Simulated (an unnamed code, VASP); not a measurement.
# Cross-check of NbC (Niobocarbide) between VASP and the unnamed code

One calculation is typed for both programs; each brings its own data sets and cutoff. How far apart do they land? The cell is taken from a series of VASP runs on this material, whose earlier steps may have relaxed, scaled or displaced it; both programs get it as it stands.

Method: plane waves, with VASP 6.6.1 beside it; relaxation of cell and atoms at PBEsol, in the unnamed code.

**1. The starting structure**

It takes space group Fm-3m (No. 225, cubic). The conventional cell has a = 4.448 Å, b = 4.448 Å, c = 4.448 Å, α = 90.00°, β = 90.00°, γ = 90.00°. Nearest to Nb lie 6 C at 2.22 Å. Nearest to C lie 6 Nb at 2.22 Å. Farther neighbours are not listed.

Coordinates:

```xyz
2
Lattice="0.0000 2.2241 2.2241 2.2241 0.0000 2.2241 2.2241 2.2241 0.0000" Properties=species:S:1:pos:R:3 pbc="T T T"
Nb    0.0000    0.0000    0.0000
C     2.2241    2.2241    2.2241
```

**2. VASP: relaxation of cell and atoms, PBEsol**

The relaxed volume is the usual yardstick between codes: its relative difference is about their pressure difference at one cell divided by the bulk modulus.

Lines of VASP's logs that name or quote its potential files are left out.

Contents of INCAR:

```
SYSTEM = NbC
PREC = Accurate
ENCUT = 520
EDIFF = 1E-07
NELM = 100
ISMEAR = 1
SIGMA = 0.15
LREAL = .FALSE.
ALGO = Normal
GGA = PS
NBANDS = 14
LASPH = .TRUE.
LORBIT = 11
LWAVE = .FALSE.
LCHARG = .FALSE.
KPAR = 4
IBRION = 2
NSW = 50
ISIF = 3
EDIFFG = -0.005
```

Contents of POSCAR:

```
NbC
1.0
    0.0000000000      2.2241252605      2.2241252605
    2.2241252605      0.0000000000      2.2241252605
    2.2241252605      2.2241252605      0.0000000000
Nb C
1 1
Direct
    0.0000000000      0.0000000000      0.0000000000
    0.5000000000      0.5000000000      0.5000000000
```

Contents of KPOINTS:

```
Automatic mesh
0
Gamma
18 18 18
0 0 0
```

PAW data sets: Nb_sv and C (PBE family, release 64).

Command:

```sh
> mpirun -np 4 vasp_std
```

Numbers of over 12 decimals in the logs are rounded to 6 here.

The program printed:

```text
[banner, memory and clock lines left out]
running    4 mpi-ranks, on    1 nodes
 distrk:  each k-point on    1 cores,    4 groups
 distr:  one band on    1 cores,    1 groups

 POSCAR found type information on POSCAR NbC
 POSCAR found :  2 types and       2 ions
|                                                                             |
|               ----> ADVICE to this user running VASP <----                  |
|                                                                             |
|     You enforced a specific xc type in the INCAR file but a different       |
|     [... a line on the potential file left out ...]
|     I HOPE YOU KNOW WHAT YOU ARE DOING!                                     |
|                                                                             |

 LDA part: xc-table for (Slater+PW92), standard interpolation
 POSCAR, INCAR and KPOINTS ok, starting setup
 FFT: planning ... GRIDC
 FFT: planning ... GRID_SOFT
 FFT: planning ... GRID
 WAVECAR not read
 entering main loop
       N       E                     dE             d eps       ncg     rms          rms(c)
DAV:   1     0.140851377440E+03    0.14085E+03   -0.90346E+03  5468   0.121E+03
DAV:   2    -0.182551196265E+02   -0.15911E+03   -0.15101E+03  6512   0.426E+02
DAV:   3    -0.250280271326E+02   -0.67729E+01   -0.65725E+01  7914   0.762E+01
DAV:   4    -0.254336582284E+02   -0.40563E+00   -0.40500E+00  7864   0.179E+01
DAV:   5    -0.254454350972E+02   -0.11777E-01   -0.11772E-01  8184   0.235E+00    0.131E+01
DAV:   6    -0.219693051672E+02    0.34761E+01   -0.92473E+00  8358   0.322E+01    0.364E+00
DAV:   7    -0.218702840022E+02    0.99021E-01   -0.52391E-01  6866   0.781E+00    0.249E+00
DAV:   8    -0.218658495674E+02    0.44344E-02   -0.17285E-01  7462   0.381E+00    0.126E+00
DAV:   9    -0.218561863274E+02    0.96632E-02   -0.41871E-02  6446   0.161E+00    0.362E-01
DAV:  10    -0.218563703111E+02   -0.18398E-03   -0.26181E-03  8028   0.552E-01    0.873E-02
DAV:  11    -0.218563331393E+02    0.37172E-04   -0.16922E-04  7418   0.125E-01    0.190E-02
DAV:  12    -0.218563304909E+02    0.26484E-05   -0.87234E-06  7982   0.396E-02    0.458E-03
DAV:  13    -0.218563302695E+02    0.22140E-06   -0.47658E-07  6844   0.648E-03    0.174E-03
DAV:  14    -0.218563302306E+02    0.38875E-07   -0.77831E-08  4260   0.403E-03
   1 F= -.21856330E+02 E0= -.21856033E+02  d E =-.218563E+02
 curvature:   0.00 expect dE= 0.000E+00 dE for cont linesearch  0.000E+00
 trial: gam= 0.00000 g(F)=  0.543E-60 g(S)=  0.243E-05 ort = 0.000E+00 (trialstep = 0.100E+01)
 search vector abs. value=  0.243E-05
 reached required accuracy - stopping structural energy minimisation
```

Parts of OUTCAR (step 2):

```text
ion  position               nearest neighbor table
   1  0.000  0.000  0.000-   2 2.22   2 2.22   2 2.22   2 2.22   2 2.22   2 2.22
   2  0.500  0.500  0.500-   1 2.22   1 2.22   1 2.22   1 2.22   1 2.22   1 2.22

  LATTYP: Found a face centered cubic cell.
 ALAT       =     4.4482505210

 Subroutine GETGRP returns: Found 48 space group operations
 (whereof 48 operations were pure point group operations)

The static configuration has the point symmetry O_h .

 Found    195 irreducible k-points:

   k-points           NKPTS =    195   k-points in BZ     NKDIM =    195   number of bands    NBANDS=     14

   dimension x,y,z NGX =    24 NGY =   24 NGZ =   24
   dimension x,y,z NGXF=    48 NGYF=   48 NGZF=   48

   ENCUT  =  520.0 eV  38.22 Ry    6.18 a.u.   5.85  5.85  5.85*2*pi/ulx,y,z

   NELECT =      17.0000    total number of electrons

 k-points in reciprocal lattice and weights: Automatic mesh
   0.00000000  0.00000000  0.00000000       0.000
   0.05555556  0.00000000  0.00000000       0.001
   0.11111111  0.00000000  0.00000000       0.001
   0.16666667  0.00000000  0.00000000       0.001
   0.22222222  0.00000000  0.00000000       0.001
   0.27777778  0.00000000  0.00000000       0.001
   0.33333333  0.00000000  0.00000000       0.001
   0.38888889  0.00000000  0.00000000       0.001
   0.44444444  0.00000000  0.00000000       0.001
[...]
-0.27777778  0.44444444  0.22222222       0.004
  -0.27777778  0.50000000  0.22222222       0.002

 average (electrostatic) potential at core
       1 -76.4356       2 -42.3450

 E-fermi :  12.6888

 k-point     1 :       0.0000    0.0000    0.0000
  band No.  band energies     occupation
    ...
      7      11.3187      2.00000
      8      11.3187      2.00000
      9      12.4549      2.04991
     10      12.4549      2.04991
     11      12.4549      2.04991
     12      13.0366     -0.00501
     13      13.0366     -0.00501
     14      20.4576      0.00000

 k-point     2 :       0.0556    0.0000    0.0000
  band No.  band energies     occupation
    ...
      7      11.2062      2.00000
      8      11.2062      2.00000
      9      11.9015      2.00000
     10      11.9015      2.00000
     11      12.6798      1.10186
     12      13.8622     -0.00000
     13      13.8622     -0.00000
     14      20.6044      0.00000

 k-point     3 :       0.1111    0.0000    0.0000
  band No.  band energies     occupation
    ...
      6      10.1745      2.00000
      7      10.5596      2.00000
      8      10.5596      2.00000
      9      11.8681      2.00000
     10      11.8681      2.00000
     11      13.0228     -0.00719
     12      15.0134     -0.00000
     13      15.0134     -0.00000
     14      20.9959      0.00000

  Total       -0.0057973     -0.0057973     -0.0057973      0.0000000     -0.0000000      0.0000000
  in kB       -0.4221133     -0.4221133     -0.4221133      0.0000000     -0.0000000      0.0000000
  external PRESSURE =      -0.4221133 kB  Pullay stress =       0.0000000 kB

  energy-cutoff  :      520.00
  volume of cell :       22.00
      direct lattice vectors                 reciprocal lattice vectors
     0.000000000  2.224125261  2.224125261    -0.224807482  0.224807482  0.224807482
     2.224125261  0.000000000  2.224125261     0.224807482 -0.224807482  0.224807482
     2.224125261  2.224125261  0.000000000     0.224807482  0.224807482 -0.224807482

 POSITION                                       TOTAL-FORCE (eV/Angst)
 -----------------------------------------------------------------------------------
      0.00000      0.00000      0.00000        -0.000000      0.000000     -0.000000
      2.22413      2.22413      2.22413         0.000000     -0.000000      0.000000
 -----------------------------------------------------------------------------------
    total drift:                                0.000000     -0.000000     -0.000000

  FREE ENERGIE OF THE ION-ELECTRON SYSTEM (eV)
  ---------------------------------------------------
  free  energy   TOTEN  =       -21.8563302306 eV

  energy  without entropy=      -21.8554400057  energy(sigma->0) =      -21.85603349

 reached required accuracy - stopping structural energy minimisation

 total charge
# of ion       s       p       d       tot
------------------------------------------
    1        2.170   6.088   2.418  10.675
    2        0.876   1.533   0.000   2.409
--------------------------------------------------
tot          3.046   7.621   2.418  13.085

[... 3 further parts left out ...]
```

CONTCAR:

```
NbC
   1.00000000000000
     0.0000000000000000    2.2241252605000001    2.2241252605000001
     2.2241252605000001    0.0000000000000000    2.2241252605000001
     2.2241252605000001    2.2241252605000001    0.0000000000000000
  Nb              C
     1     1
Direct
     0.0000000000000000    0.0000000000000000    0.0000000000000000
     0.5000000000000000    0.5000000000000000    0.5000000000000000
```

This run has no spin polarisation. Its electron count is odd, so without a moment it is a metal by construction. The run keeps the 48 symmetry operations of its start, so it cannot find a distortion of lower symmetry.

**3. The unnamed code: relaxation of cell and atoms, PBEsol**

The unnamed code runs on its default PAW (the set named soft_2) files.

The same cell, functional, mesh and smearing now go to the unnamed code, which takes its cutoff from its data sets.

Contents of input.yaml:

```yaml
crystal:
  lattice:
    - [0.0, 2.2241252605, 2.2241252605]
    - [2.2241252605, 0.0, 2.2241252605]
    - [2.2241252605, 2.2241252605, 0.0]
  atoms:
    - { symbol: Nb, position: [0.0, 0.0, 0.0] }
    - { symbol: C, position: [0.5, 0.5, 0.5] }
hamiltonian:
  xc: pbesol
  pseudopotentials: { kind: paw }
kpoints:
  mp_grid: { grid: [18, 18, 18] }
scf:
  occupations: { method: methfessel_paxton, width: 0.15 }
relax:
  f_tol: 0.01
  max_steps: 60
  cell: { stress_tol: 0.05 }
output:
  forces: true
  stress: true
```

Command:

```sh
> dft run input.yaml --threads 4 --pin off --max-ram 9216MiB --backend cpu --events-out ev --progress --plain --runs-dir out
```

The program printed:

```text
Engine: dft, aarch64-unknown-linux-gnu
Pseudopotentials: kind: paw
Pseudopotential: Nb, paw, valence charge 13, recommended cutoff 420 eV (normal), Nb.paw
Pseudopotential: C, paw, valence charge 4, recommended cutoff 420 eV (normal), C.paw
Functional definition: PBEsol
  exchange = pbesol_x
  correlation = pbesol_c
Crystal: 2 atoms, lattice volume = 22.004 Å³
Basis set: ecut = 420 eV, 411 PW (Γ), exchange–correlation on 48×48×48 points (8 copies of the dense FFT grid, shifted against one another)
Bands: 13, of which v1, the nominal top of the filled ones, is band 9 counted from 1 (8 counted from 0)
Symmetry: 48 space group operations
Space group: Fm-3m (ITA 225), of the structure as read, at distance tolerance 2.8e-5 Å
k-points: 195 of 5832
Non-local potential: Nb, projectors of the file, l = 0: 3, l = 1: 2, l = 2: 2, l = 3: 1
Non-local potential: C, projectors of the file, l = 0: 2, l = 1: 2, l = 2: 1
PAW form: soft (Blöchl's): semilocal exchange-correlation on the pseudo side does not see the compensation charge
PAW frozen core: Nb, regenerated for the run's functional, and the local potential with it (the file was generated under x = pbe(κ = 0.804, μ = 0.219515), c = pbe(β = 0.066725))
PAW frozen core: C, regenerated for the run's functional, and the local potential with it (the file was generated under x = pbe(κ = 0.804, μ = 0.219515), c = pbe(β = 0.066725))
PAW one-centre angular grid: Nb, 590 points (default); XC on 64 Gauss nodes
PAW one-centre angular grid: C, 110 points (default); XC on 64 Gauss nodes
Initial density: superposition of atomic densities (neutral atoms: chi_scale 0, normalization atom), corrected by the library's trained network
Initial wavefunctions: pseudopotential atomic-orbital guess
Functional: x = pbesol(κ = 0.804, μ = 0.123457), c = pbesol(β = 0.046)
SCF iter   1: F=—  HF=-4743.386271 eV  |F-HF|=—  |Δ(HF+E_count)|=         —  Δρ=5.85e-3  dr2=7.36e-3  ethr=1.77e-3  ⟨swp⟩=5.0  Hψ=29408  notcnv=0  defer=39
automatic band count: the SCF goes on with 17 bands, as 13 were too few: the levels above may hold too much charge
preconditioner: auto → none  [metal: Δε(μ)=0.029 eV  Ē_g=14.091 eV  σ=0.150 eV  W_gap=0.17  n_scr=8 (ndim 8)  ℏωp=23.7 eV  f_vac=0.000  D(μ)=0.87/eV (n_scr^D=8)  sad-step TF]
SCF iter   2: F=—  HF=-4743.385154 eV  |F-HF|=—  |Δ(HF+E_count)|=   1.12e-3  S|Δr|=    0.00e0  Δρ=3.88e-3  dr2=3.55e-3  ethr=4.33e-5  ⟨swp⟩=1.0  Hψ=4875  notcnv=0  defer=39
SCF iter   3: F=—  HF=-4743.384318 eV  |F-HF|=—  |Δ(HF+E_count)|=   8.36e-4  S|Δr|=    0.00e0  Δρ=4.85e-4  dr2=3.25e-5  ethr=2.09e-5  ⟨swp⟩=1.9  Hψ=3200  notcnv=0  defer=39
SCF iter   4: F=—  HF=-4743.384308 eV  |F-HF|=—  |Δ(HF+E_count)|=   1.10e-5  S|Δr|=    0.00e0  Δρ=1.05e-4  dr2=1.54e-6  ethr=1.91e-7  ⟨swp⟩=2.9  Hψ=4476  notcnv=0  defer=39
SCF iter   5: F=-4743.384307 eV  HF=-4743.384307 eV  |F-HF|=1.35e-8  |Δ(HF+E_count)|=   6.83e-8  S|Δr|=    0.00e0  Δρ=1.28e-5  dr2=2.11e-8  ethr=5.88e-10  ⟨swp⟩=4.0  Hψ=9091  notcnv=0
SCF 1 converged in 5 iterations: F = -4743.384307 eV  dr2 = 2.11e-8
  greatest PAW one-centre occupation: 0.998 electrons in one spin orbital (limit 2), on the Nb atom at site 0 (counted from 0), in its partial waves of l = 0
relax step   1: F+E_penalty+E_count = -4743.38430745 eV  Δ(F+E_penalty+E_count) = +0.000e0 eV  max|allowed force component| = 3.517e-30 eV/Å  Δτ_max = 0.0000 Å  P = +0.339 GPa  Ω = 22.004 Å³  (5 SCF iters, dr2 threshold 1.00e-7 eV, accepted)
[...]
relax step   2: F+E_penalty+E_count = -4743.38427599 eV  Δ(F+E_penalty+E_count) = +3.146e-5 eV  max|allowed force component| = 2.334e-30 eV/Å  Δτ_max = 0.0000 Å  P = -0.165 GPa  Ω = 22.039 Å³  energy of the carried Pulay correction = -5.029e-5 eV  (3 SCF iters, dr2 threshold 2.00e-7 eV, accepted)
[...]
relax step   3: F+E_penalty+E_count = -4743.38429825 eV  Δ(F+E_penalty+E_count) = -2.226e-5 eV  max|allowed force component| = 1.643e-30 eV/Å  Δτ_max = 0.0000 Å  P = -0.000 GPa  Ω = 22.028 Å³  energy of the carried Pulay correction = -3.385e-5 eV  (3 SCF iters, dr2 threshold 6.77e-8 eV, accepted)
[...]
relax step   4: F+E_penalty+E_count = -4743.38431648 eV  Δ(F+E_penalty+E_count) = -1.824e-5 eV  max|allowed force component| = 1.545e-30 eV/Å  Δτ_max = 0.0000 Å  P = +0.002 GPa  Ω = 22.028 Å³  stress off target by 1.66e-3 GPa  SCF on the basis re-selected at this cell (its energy is not comparable with the rows above)  (4 SCF iters)
basis re-selected at this cell: Δ(F+E_penalty+E_count) = -1.824e-5 eV, ΔP = +0.002 GPa vs the last step (what re-selecting the basis moved, of the pressure what is left beyond the Pulay correction that the steps carried, after the strain that the cell walked since its last selection, with what the two solves' SCF thresholds leave and, on support functions, any second-order correction that the steps lacked; it is no m [...]
SCF converged after 4 iterations
Stability not checked: this state was not tested for a lower state beside it, because cold or Methfessel-Paxton smearing, or corrected tetrahedra, fill the levels in a way that the test cannot read (fill_not_monotonic; see scf.lower_state_search)
Free energy (F): -4743.384316 eV
Harris-Foulkes:  -4743.384316 eV  (|F-HF|=3.64e-12)
Internal energy: -4743.383423 eV  (E = F + TS)
E sigma→0 (E₀):  -4743.384093 eV
Entropy (-TS):   -0.000893 eV (-0.447 meV/atom)
Fermi energy:    18.968100 eV
--- Per-component energies (eV) ---
  E_band       = -29.595983
  E_kinetic    = 485.135887
  E_local      = -693.298567  (includes V_loc(G=0)·N_el)
  E_nonlocal   = 145.649732
  E_hartree    = 210.521703
  E_xc         = -223.978085
  E_vxc        = -274.217482  (∫ρ·V_xc dr)
  E_paw        = -3111.861155  (= ΣΔE_a)
  E_vpaw       = -113.908959  (= ΣTr[D̂ρ^β])
  E_aug_tail   = 0.000011  (compensation charges beyond the density's cutoff)
  E_ewald      = -1555.762760
  E_core_change = 0.209809  (= ΣΔE_core)
  E_smearing   = -0.000893  (= −TS)
  E_closure    = 0.000000  (closes the sum)
  Σ components = -4743.384316   (vs F -4743.384316, Δ=0.00e0)
--- Forces (eV/Å), atoms counted from 1 ---
  atom   1  Nb    -0.00000000     0.00000000    -0.00000000
  atom   2  C      0.00000000    -0.00000000     0.00000000
  max |Σ_I F_I| component: 1.12e-30 eV/Å
--- Stress (GPa, compression-positive) ---
        0.001662      -0.000000      -0.000000
       -0.000000       0.001662       0.000000
       -0.000000      -0.000000       0.001662
  P = ⅓ Tr σ = 0.0017 GPa (0.017 kbar)
--- Relaxed structure (3 steps of the walk, 3 accepted, 1 SCFs on fresh bases) ---
  F+E_penalty+E_count = -4743.38431648 eV   max|allowed force component| = 1.545e-30 eV/Å   (the final SCF, on the basis selected at the relaxed cell)
  cell:  # Å, volume = 22.0275 Å³
    - [0, 2.224908, 2.224908]
    - [2.224908, 0, 2.224908]
    - [2.224908, 2.224908, 0]
  atoms:
    - { symbol: Nb, position: [0, 0, 0] }
    - { symbol: C, position: [0.5, 0.5, 0.5] }
```

The job ended after 3.3 s (4 threads of Arm Neoverse V2, shared host; peak memory 0.37 GiB; 11 s of CPU time).

**4. Differences**

Known differences besides the potentials themselves: both relaxations stop at a tolerance, which leaves soft axes loose, and VASP keeps its plane-wave basis; the cutoff is 420 eV in the unnamed code and 520 eV in VASP; the unnamed code makes its cores anew for this functional, VASP keeps those of its PBE data sets; the unnamed code adds a Pulay correction to the stress that steers its cell, VASP none. Total energies have different zeros and are not compared.

Both answers:

```csv
quantity,unnamed code,VASP,difference
volume (Å³),22.03,22.00,+0.11 %
"edge a after relaxation, in the typed setting (Å)",3.147,3.145,+0.03 %
```

The walks stopped with 0.00 GPa left in the unnamed code and -0.04 GPa in VASP; each walk ends within a tolerance, so the volume difference is uncertain by about these residues over the bulk modulus, most in soft cells.

**5. Summary of results**

| Quantity | Value |
| --- | --- |
| difference in volume (relaxation of cell and atoms, PBEsol) | 0.11 % |

The difference in volume is 0.11 % (relaxation of cell and atoms, PBEsol), within the 1.2 % picked in this series as the mark of a large difference, as far as the stopping tolerances let one tell. Such differences can come from data sets, numerical settings and the points named under the comparisons, not from the functional's error against experiment.

[Lines on the potential files, build, host, timing and source positions are cut from VASP's logs without a mark.]

[Logs are printed without paths, hosts, clocks, repeated set-up lines and the standing remarks that a program may print on its own settings, such as how far it seeks lower states.]

[Hosts, paths, dates, database ids (printed as entryN), source tags and the programs' standing remarks are cut or masked in the printed files.]
